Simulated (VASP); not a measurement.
# What goes wrong when the modes of BiTeBr are computed with a bad input, part 3 of 3

Aim: see how common mistakes in a phonon run show up, on BiTeBr. The starting structure is a computed structure from the Materials Project.

VASP 6.6.1.

Results so far: reference A1 (2) 160.6 cm⁻¹; finite displacements, else as the reference A1 (2) 160.6 cm⁻¹; a displacement typed far too large A1 (2) 160.6 cm⁻¹; one-sided displacements A1 (2) 160.6 cm⁻¹.

## (6) Modes with perturbation theory asked for with a meta-GGA

Level of this step: the functional as typed; plane waves and PAW (Bi_d, Te, Br) (VASP).

A slip made on purpose: perturbation theory asked for with a meta-GGA. Against step 2 the input has METAGGA = R2SCAN, LASPH = .TRUE. and no GGA (also changed: NELM).

The input, INCAR:

```
SYSTEM = BiTeBr
PREC = Accurate
ENCUT = 450
EDIFF = 1E-08
NELM = 60
ISMEAR = 0
SIGMA = 0.03
LREAL = .FALSE.
ALGO = Normal
NBANDS = 20
LORBIT = 11
LWAVE = .FALSE.
LCHARG = .FALSE.
KPAR = 2
IBRION = 8
LEPSILON = .TRUE.
ISIF = 2
METAGGA = R2SCAN
LASPH = .TRUE.
```

The input, POSCAR:

```
BiTeBr
1.0
    4.2332381211      0.0000000000      0.0000000000
   -2.1166190606      3.6660917532      0.0000000000
    0.0000000000      0.0000000000      6.3058169207
Bi Te Br
1 1 1
Direct
    0.0000000000      0.0000000000      0.0065582121
    0.3333333333      0.6666666667      0.2814012277
    0.6666666667      0.3333333333      0.7120405602
```

The input, KPOINTS:

```
Automatic mesh
0
Gamma
6 6 4
0 0 0
```

The projector-augmented-wave data sets are Bi_d, Te and Br (LDA family, release 64).

Started as:

```console
$ mpirun -np 2 vasp_std
```

The program printed:

```text
[banner, memory and clock lines left out]
running    2 mpi-ranks, on    1 nodes
[...]
|                                                                             |
|               ----> ADVICE to this user running VASP <----                  |
|                                                                             |
|     You enforced a specific xc type in the INCAR file but a different       |
|     [... a line on the potential file left out ...]
|     I HOPE YOU KNOW WHAT YOU ARE DOING!                                     |
|                                                                             |

 LDA part: xc-table for (None), standard interpolation
 POSCAR, INCAR and KPOINTS ok, starting setup
[...]
entering main loop
       N       E                     dE             d eps       ncg     rms          rms(c)
DAV:   1    -0.196177621862E+04   -0.19618E+04   -0.12141E+04   960   0.121E+03
DAV:   2    -0.217748743009E+04   -0.21571E+03   -0.20819E+03  1160   0.316E+02
[...]
1 F= -.21904966E+04 E0= -.21904966E+04  d E =-.440930E-18
|                                                                             |
|     EEEEEEE  RRRRRR   RRRRRR   OOOOOOO  RRRRRR      ###     ###     ###     |
|     E        R     R  R     R  O     O  R     R     ###     ###     ###     |
|     E        R     R  R     R  O     O  R     R     ###     ###     ###     |
|     EEEEE    RRRRRR   RRRRRR   O     O  RRRRRR       #       #       #      |
|     E        R   R    R   R    O     O  R   R                               |
|     E        R    R   R    R   O     O  R    R      ###     ###     ###     |
|     EEEEEEE  R     R  R     R  OOOOOOO  R     R     ###     ###     ###     |
|                                                                             |
|     You have switched on METAGGA and linear-response routines. This         |
|     combination is currently not supported. If you have selected            |
|     LEPSILON=.TRUE., you can try using LCALCEPS=.TRUE. instead. In all      |
|     other cases, VASP will stop. SOOO sorry...                              |
|                                                                             |
|       ---->  I REFUSE TO CONTINUE WITH THIS SICK JOB ... BYE!!! <----       |
|                                                                             |

1
1
```

Run time: 45 s. Hardware: 2 MPI ranks of Intel Xeon 6975P-C (Granite Rapids), shared host.

VASP stopped with this message: “You have switched on METAGGA and linear-response routines. This combination is currently not supported. If you have selected LEPSILON=.TRUE., you can try using LCALCEPS=.TRUE. instead”.

## (7) Modes with a loose electronic threshold

A slip made on purpose: a loose electronic threshold. Against step 2 the input has EDIFF = 1E-04, IBRION = 6, NFREE = 2, POTIM = 0.015 and no LEPSILON (also changed: NELM and NSW).

The input, INCAR:

```
SYSTEM = BiTeBr
PREC = Accurate
ENCUT = 450
EDIFF = 1E-04
NELM = 60
ISMEAR = 0
SIGMA = 0.03
LREAL = .FALSE.
ALGO = Normal
GGA = CA
NBANDS = 20
LORBIT = 11
LWAVE = .FALSE.
LCHARG = .FALSE.
KPAR = 2
IBRION = 6
NFREE = 2
POTIM = 0.015
NSW = 1
ISIF = 2
```

POSCAR is that of step 6.

KPOINTS is that of step 6.

Started as:

```console
$ mpirun -np 2 vasp_std
```

The program printed:

```text
[... set-up lines as in an earlier step ...]
 entering main loop
       N       E                     dE             d eps       ncg     rms          rms(c)
[... 9 cycles as in an earlier step ...]
DAV:  10    -0.118571866326E+02    0.28226E-04   -0.15869E-04   732   0.802E-02
   1 F= -.11857187E+02 E0= -.11857187E+02  d E =-.255044E-17
[... from here on, the cycles between the ionic steps are left out ...]
   2 F= -.11856816E+02 E0= -.11856816E+02  d E =-.464767E-18
   3 F= -.11856822E+02 E0= -.11856822E+02  d E =-.557600E-18
   4 F= -.11856321E+02 E0= -.11856321E+02  d E =-.495369E-16
   5 F= -.11856257E+02 E0= -.11856257E+02  d E =-.899142E-19
   6 F= -.11856717E+02 E0= -.11856717E+02  d E =-.382167E-19
   7 F= -.11856690E+02 E0= -.11856690E+02  d E =-.354638E-19
   8 F= -.11856374E+02 E0= -.11856374E+02  d E =-.289712E-18
   9 F= -.11856354E+02 E0= -.11856354E+02  d E =-.966606E-17
  10 F= -.11857023E+02 E0= -.11857023E+02  d E =-.322968E-18
  11 F= -.11857016E+02 E0= -.11857016E+02  d E =-.280973E-18
  12 F= -.11856820E+02 E0= -.11856820E+02  d E =-.419196E-18
  13 F= -.11856875E+02 E0= -.11856875E+02  d E =-.776998E-17
 Finite differences progress:
  Degree of freedom:   6/  6
  Displacement:        2/  2
  Total:              12/ 12
```

The job ended after 53 s (2 MPI ranks; peak memory 0.76 GiB).

Parts of OUTCAR (step 7):

```text
  Total       -0.0664002     -0.0664002     -0.1147123      0.0000000      0.0000000      0.0000000
  in kB       -1.0870831     -1.0870831     -1.8780331      0.0000000      0.0000000      0.0000000
  external PRESSURE =      -1.3507331 kB  Pullay stress =       0.0000000 kB

 POSITION                                       TOTAL-FORCE (eV/Angst)
 -----------------------------------------------------------------------------------
      0.00000      0.00000      0.04135        -0.000000      0.000000     -0.035219
     -0.00000      2.44406      1.77446         0.000000     -0.000000     -0.013523
      2.11662      1.22203      4.47500         0.000000      0.000000      0.048743
 -----------------------------------------------------------------------------------
    total drift:                               -0.013361     -0.000094      0.009167

  FREE ENERGIE OF THE ION-ELECTRON SYSTEM (eV)
  ---------------------------------------------------
  free  energy   TOTEN  =       -11.8568754793 eV

  energy  without entropy=      -11.8568754793  energy(sigma->0) =      -11.85687548

[... 2 parts as in an earlier step ...]

[... 1 further part left out ...]
[key lines of the parts left out:]
E-fermi :   4.5230
```

With a loose electronic threshold the modes are A1 (2) 161.5, E (2) 119.7, A1 (1) 115.8, E (1) 83.8 cm⁻¹; the largest shift is +6.2 cm⁻¹, in E (1), from finite displacements, else as the reference.

## (8) The runs compared

```
                                          run            ended  A1 (2)  E (2)  A1 (1)  E (1)                method  core minutes
                                    reference        converged   160.6  117.6   110.9   77.4   perturbation theory          11.0
  finite displacements, else as the reference        converged   160.6  117.6   110.9   77.6  finite displacements          4.33
           a displacement typed far too large        converged   160.6  117.6   110.9   77.6  finite displacements           4.0
                      one-sided displacements        converged   160.6  117.6   111.3   77.6  finite displacements          2.27
perturbation theory asked for with a meta-GGA  stopped by VASP       -      -       -      -   perturbation theory           1.5
                 a loose electronic threshold        converged   161.5  119.7   115.8   83.8  finite displacements          1.77
```

Modes are in cm⁻¹, degenerate ones as one, matched between runs by symmetry and order. A number in brackets counts the listed modes of one symmetry from the lowest. The symmetry labels come from an automatic analysis and can be wrong where levels nearly coincide. Core minutes are wall time times ranks of the run shown, on a shared host.

## (9) Results

| Item | Value |
| --- | --- |
| A1 (2), reference | 160.6 cm⁻¹ |
| E (1), reference | 77.4 cm⁻¹ |
| A1 (2), finite displacements, else as the reference | 160.6 cm⁻¹ |
| E (1), finite displacements, else as the reference | 77.6 cm⁻¹ |
| A1 (2), a displacement typed far too large | 160.6 cm⁻¹ |
| E (1), a displacement typed far too large | 77.6 cm⁻¹ |
| A1 (2), one-sided displacements | 160.6 cm⁻¹ |
| E (1), one-sided displacements | 77.6 cm⁻¹ |
| A1 (2), a loose electronic threshold | 161.5 cm⁻¹ |
| E (1), a loose electronic threshold | 83.8 cm⁻¹ |
| run with perturbation theory asked for with a meta-GGA | stopped by VASP |

**Reading.** VASP stopped by itself in the run with perturbation theory asked for with a meta-GGA. Finished, but with signs in the output that stand out against the reference: a loose electronic threshold, with modes off by up to +6.2 cm⁻¹, in E (1) (signs: a pressure of 0.2 GPa on the undisplaced cell and a translation at -4 cm⁻¹ instead of zero). Little came of one-sided displacements in this material. The displacement typed far too large never took effect: VASP put its default in its place. Runs with finite displacements are held against the sound run of that kind. The dielectric constants and Born charges in the logs aren't compared here; at a small gap they can be far off, and in a run without a gap they mean nothing. The frequencies are harmonic, and the splitting of polar modes by their long-range field is left out. Further runs on this material are not shown.

[Lines on the potential files, build, host, timing and source positions are cut from VASP's logs without a mark.]

[Logs are printed without paths, hosts, clocks, repeated set-up lines and the standing remarks that a program may print on its own settings, such as how far it seeks lower states.]

[Hosts, paths, dates, database ids (printed as entryN), source tags and the programs' standing remarks are cut or masked in the printed files.]
